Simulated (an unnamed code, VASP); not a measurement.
# IrO2: VASP beside the unnamed code, part 2 of 2

Aim: how closely do two programs agree when they are given the same cell, functional and k mesh? The structure shown is the end of the unnamed-code relaxation below.

VASP 6.6.1 and the unnamed code.

So far. Step 4 (Differences): The largest component of a force difference here is 10 meV/Å.

**6. VASP: single point, PBEsol, pair 2**

Level of this step: PBEsol, no spin polarisation; plane waves and PAW (O, Ir) (VASP).

The same cell, functional, mesh and smearing now go to VASP, with its own data sets.

The input, INCAR:

```
SYSTEM = IrO2
PREC = Accurate
ENCUT = 600
EDIFF = 1E-06
NELM = 120
ISMEAR = 1
SIGMA = 0.2
LREAL = .FALSE.
ALGO = Normal
GGA = PS
NBANDS = 27
LASPH = .TRUE.
LORBIT = 11
LWAVE = .FALSE.
LCHARG = .FALSE.
ISIF = 2
GGA_COMPAT = .FALSE.
KPAR = 2
```

The input, POSCAR:

```
IrO2
1.0
    4.3173602073      0.0000000000      0.0000000000
    0.0000000000      4.3173602073      0.0000000000
    0.0000000000      0.0000000000      3.1120693927
O Ir
4 2
Direct
    0.3101704325      0.3101704325      0.0000000000
    0.1898295675      0.8101704325      0.5000000000
    0.6898295675      0.6898295675      0.0000000000
    0.8101704325      0.1898295675      0.5000000000
    0.0000000000      0.0000000000      0.0000000000
    0.5000000000      0.5000000000      0.5000000000
```

The input, KPOINTS:

```
Automatic mesh
0
Gamma
8 8 12
0 0 0
```

The projector-augmented-wave data sets are O and Ir (PBE family, release 64).

On the command line:

```console
mpirun -np 2 vasp_std
```

Numbers of over 12 decimals in the logs are rounded to 6 here.

Log:

```text
[banner, memory and clock lines left out]
running    2 mpi-ranks, on    1 nodes
[...]
[... a notice as in an earlier step ...]

 LDA part: xc-table for (Slater+PW92), standard interpolation
 POSCAR, INCAR and KPOINTS ok, starting setup
[...]
entering main loop
       N       E                     dE             d eps       ncg     rms          rms(c)
DAV:   1     0.518941373213E+03    0.51894E+03   -0.23478E+04  5670   0.177E+03
DAV:   2     0.559118745529E+01   -0.51335E+03   -0.49546E+03  5778   0.480E+02
DAV:   3    -0.500774242935E+02   -0.55669E+02   -0.53749E+02  7535   0.165E+02
DAV:   4    -0.521028736225E+02   -0.20254E+01   -0.20106E+01  6712   0.304E+01
[...]
DAV:  11    -0.450139957084E+02    0.12924E-03   -0.54211E-04  8665   0.268E-01    0.532E-02
DAV:  12    -0.450139821475E+02    0.13561E-04   -0.72677E-05  6367   0.662E-02    0.909E-03
DAV:  13    -0.450139820289E+02    0.11864E-06   -0.27384E-06  5356   0.146E-02
   1 F= -.45013982E+02 E0= -.45015272E+02  d E =0.387053E-02
```

Parts of OUTCAR (step 6):

```text
  Total       12.0007412     12.0007412     12.5782356     -0.0000000      0.0000000      0.0000000
  in kB      331.4612874    331.4612874    347.4117202     -0.0000000      0.0000000      0.0000000
  external PRESSURE =     336.7780983 kB  Pullay stress =       0.0000000 kB

 POSITION                                       TOTAL-FORCE (eV/Angst)
 -----------------------------------------------------------------------------------
      1.33912      1.33912      0.00000         0.005810      0.005810      0.000000
      0.81956      3.49780      1.55603        -0.005810      0.005810      0.000000
      2.97824      2.97824      0.00000        -0.005810     -0.005810      0.000000
      3.49780      0.81956      1.55603         0.005810     -0.005810      0.000000
      0.00000      0.00000      0.00000         0.000000      0.000000      0.000000
      2.15868      2.15868      1.55603         0.000000      0.000000      0.000000
 -----------------------------------------------------------------------------------
    total drift:                                0.000000      0.000000      0.000000

  FREE ENERGIE OF THE ION-ELECTRON SYSTEM (eV)
  ---------------------------------------------------
  free  energy   TOTEN  =       -45.0139820289 eV

  energy  without entropy=      -45.0178525639  energy(sigma->0) =      -45.01527221

[... 1 part as in an earlier step ...]

[... 2 further parts left out ...]
[key lines of the parts left out:]
E-fermi :   7.6007
```

The run ends at a pressure of 33.68 GPa, with forces up to 0.0082 eV/Å.

**7. Differences**

What differs besides the data sets and the points named for the pairs above, as far as they apply: the data sets hold 58 valence electrons in the unnamed code (on its PAW soft_1 files) and 42 in VASP. Total energies have different zeros and are not compared.

Both answers:

| quantity | unnamed code | VASP | difference |
| --- | --- | --- | --- |
| pressure (GPa) | 29.42 | 33.68 | -4.26 |

The largest component of a force difference here is 7 meV/Å.

**8. The unnamed code: relaxation, PBEsol**

This run makes the geometry at which the two programs are then compared. The cell compared in this pair holds 60.53 Å³, against 58.01 Å³ for the pair before.

The structure compared here is the end of the unnamed-code relaxation.

The input, input.yaml:

```yaml
crystal:
  lattice:
    - [4.4034823089, 0.0, 0.0]
    - [0.0, 4.4034823089, 0.0]
    - [0.0, 0.0, 3.1215962831]
  atoms:
    - { symbol: O, position: [0.3090566069, 0.3090566069, 0.0] }
    - { symbol: O, position: [0.1909433931, 0.8090566069, 0.5] }
    - { symbol: O, position: [0.6909433931, 0.6909433931, 0.0] }
    - { symbol: O, position: [0.8090566069, 0.1909433931, 0.5] }
    - { symbol: Ir, position: [0.0, 0.0, 0.0] }
    - { symbol: Ir, position: [0.5, 0.5, 0.5] }
kpoints:
  mp_grid: { grid: [8, 8, 12] }
hamiltonian:
  xc: pbesol
  pseudopotentials: { kind: paw, paw: { folder: soft_1 }, xc_functional: pbe }
scf:
  occupations: { method: methfessel_paxton, width: 0.2 }
output:
  forces: true
  stress: true
  eigenvalues: true
relax:
  adjacent_minimum: "off"
  f_tol: 0.001
  max_steps: 60
  cell: { stress_tol: 0.01, fix: [volume] }
```

On the command line:

```console
dft run input.yaml --threads 4 --pin off --max-ram 16384MiB --backend cpu --events-out ev --progress --plain --runs-dir out
```

Log:

```text
[...]
Crystal: 6 atoms, lattice volume = 60.530 Å³
Basis set: ecut = 420 eV, 1195 PW (Γ), exchange–correlation on 60×60×48 points (8 copies of the dense FFT grid, shifted against one another)
Bands: 35, of which v1, the nominal top of the filled ones, is band 29 counted from 1 (28 counted from 0)
Symmetry: 16 space group operations
[...]
k-points: 105 of 768
[...]
cell:  # Å, volume = 60.5298 Å³
    - [4.395702, 0, 0.0]
    - [0, 4.395702, 0.0]
    - [0.0, 0.0, 3.132657]
  atoms:
    - { symbol: O, position: [0.309369, 0.309369, 0.0] }
    - { symbol: O, position: [0.190631, 0.809369, 0.5] }
    - { symbol: O, position: [0.690631, 0.690631, 0.0] }
    - { symbol: O, position: [0.809369, 0.190631, 0.5] }
    - { symbol: Ir, position: [0, 0, 0.0] }
    - { symbol: Ir, position: [0.5, 0.5, 0.5] }
[key lines of the parts left out:]
SCF converged after 6 iterations
Free energy (F): -25839.241062 eV
Fermi energy:    15.629338 eV
P = ⅓ Tr σ = 13.0724 GPa (130.724 kbar)
```

Wall time 15 s (4 threads of Intel Xeon Platinum 8259CL at 2.50GHz (Skylake/Cascade Lake), shared host); peak memory 0.57 GiB.

**9. VASP: single point, PBEsol, pair 3**

The same cell, functional, mesh and smearing now go to VASP, with its own data sets.

INCAR is that of step 6.

The input, POSCAR:

```
IrO2
1.0
    4.3957016746      0.0000000000      0.0000000000
    0.0000000000      4.3957016746      0.0000000000
    0.0000000000      0.0000000000      3.1326568583
O Ir
4 2
Direct
    0.3093691393      0.3093691393      0.0000000000
    0.1906308607      0.8093691393      0.5000000000
    0.6906308607      0.6906308607      0.0000000000
    0.8093691393      0.1906308607      0.5000000000
    0.0000000000      0.0000000000      0.0000000000
    0.5000000000      0.5000000000      0.5000000000
```

KPOINTS is that of step 6.

On the command line:

```console
mpirun -np 2 vasp_std
```

Log:

```text
[... set-up lines as in an earlier step ...]
 entering main loop
       N       E                     dE             d eps       ncg     rms          rms(c)
DAV:   1     0.510215929975E+03    0.51022E+03   -0.23303E+04  5670   0.175E+03
DAV:   2     0.568777927476E+01   -0.50453E+03   -0.48636E+03  5769   0.473E+02
DAV:   3    -0.504045098232E+02   -0.56092E+02   -0.54201E+02  7528   0.163E+02
DAV:   4    -0.525551705599E+02   -0.21507E+01   -0.21315E+01  6730   0.311E+01
[...]
DAV:  11    -0.454072504645E+02    0.12984E-03   -0.74716E-04  8582   0.268E-01    0.643E-02
DAV:  12    -0.454072369869E+02    0.13478E-04   -0.89414E-05  6430   0.731E-02    0.915E-03
DAV:  13    -0.454072370066E+02   -0.19714E-07   -0.36757E-06  5954   0.184E-02
   1 F= -.45407237E+02 E0= -.45408547E+02  d E =0.393091E-02
```

Parts of OUTCAR (step 9):

```text
  Total        6.0732830      6.0732830      6.5592672      0.0000000      0.0000000      0.0000000
  in kB      160.7551337    160.7551337    173.6187645      0.0000000      0.0000000      0.0000000
  external PRESSURE =     165.0430106 kB  Pullay stress =       0.0000000 kB

 POSITION                                       TOTAL-FORCE (eV/Angst)
 -----------------------------------------------------------------------------------
      1.35989      1.35989      0.00000         0.000733      0.000733      0.000000
      0.83796      3.55775      1.56633        -0.000733      0.000733      0.000000
      3.03581      3.03581      0.00000        -0.000733     -0.000733      0.000000
      3.55775      0.83796      1.56633         0.000733     -0.000733      0.000000
      0.00000      0.00000      0.00000        -0.000000     -0.000000      0.000000
      2.19785      2.19785      1.56633        -0.000000     -0.000000      0.000000
 -----------------------------------------------------------------------------------
    total drift:                                0.000000      0.000000      0.000000

  FREE ENERGIE OF THE ION-ELECTRON SYSTEM (eV)
  ---------------------------------------------------
  free  energy   TOTEN  =       -45.4072370066 eV

  energy  without entropy=      -45.4111679187  energy(sigma->0) =      -45.40854731

[... 1 part as in an earlier step ...]

[... 2 further parts left out ...]
[key lines of the parts left out:]
E-fermi :   6.9274
```

The run ends at a pressure of 16.50 GPa, with forces up to 0.0010 eV/Å.

**10. Differences**

What differs besides the data sets and the points named for the pairs above, as far as they apply: the data sets hold 58 valence electrons in the unnamed code (on its PAW soft_1 files) and 42 in VASP. Total energies have different zeros and are not compared.

Both answers:

| quantity | unnamed code | VASP | difference |
| --- | --- | --- | --- |
| pressure (GPa) | 13.07 | 16.50 | -3.43 |

**11. Results**

- difference in pressure (single point, PBEsol, pair 1): -4.8 GPa
- r.m.s. force difference (single point, PBEsol, pair 1): 6.4 meV/Å
- difference in pressure (single point, PBEsol, pair 2): -4.3 GPa
- difference in pressure (single point, PBEsol, pair 3): -3.4 GPa

The difference in pressure is -4.8 GPa (single point, PBEsol, pair 1), beyond the 1 GPa picked in this series as the mark of a large difference. The data sets hold unlike numbers of valence electrons (58 in the unnamed code and 42 in VASP), so part of the differences may come from the potentials. What causes the difference of the single point, PBEsol, pair 1 pair stays open here. What causes the difference of the single point, PBEsol, pair 2 pair stays open here. What causes the difference of the single point, PBEsol, pair 3 pair stays open here. 11 further pairs of this series are not shown here. How closely two codes agree says nothing of how well the functional describes the real material.

[Lines on the potential files, build, host, timing and source positions are cut from VASP's logs without a mark.]

[Logs are printed without paths, hosts, clocks, repeated set-up lines and the standing remarks that a program may print on its own settings, such as how far it seeks lower states.]

[Hosts, paths, dates, database ids (printed as entryN), source tags and the programs' standing remarks are cut or masked in the printed files.]

[VASP runs that did not converge can be left out without a line of their own.]
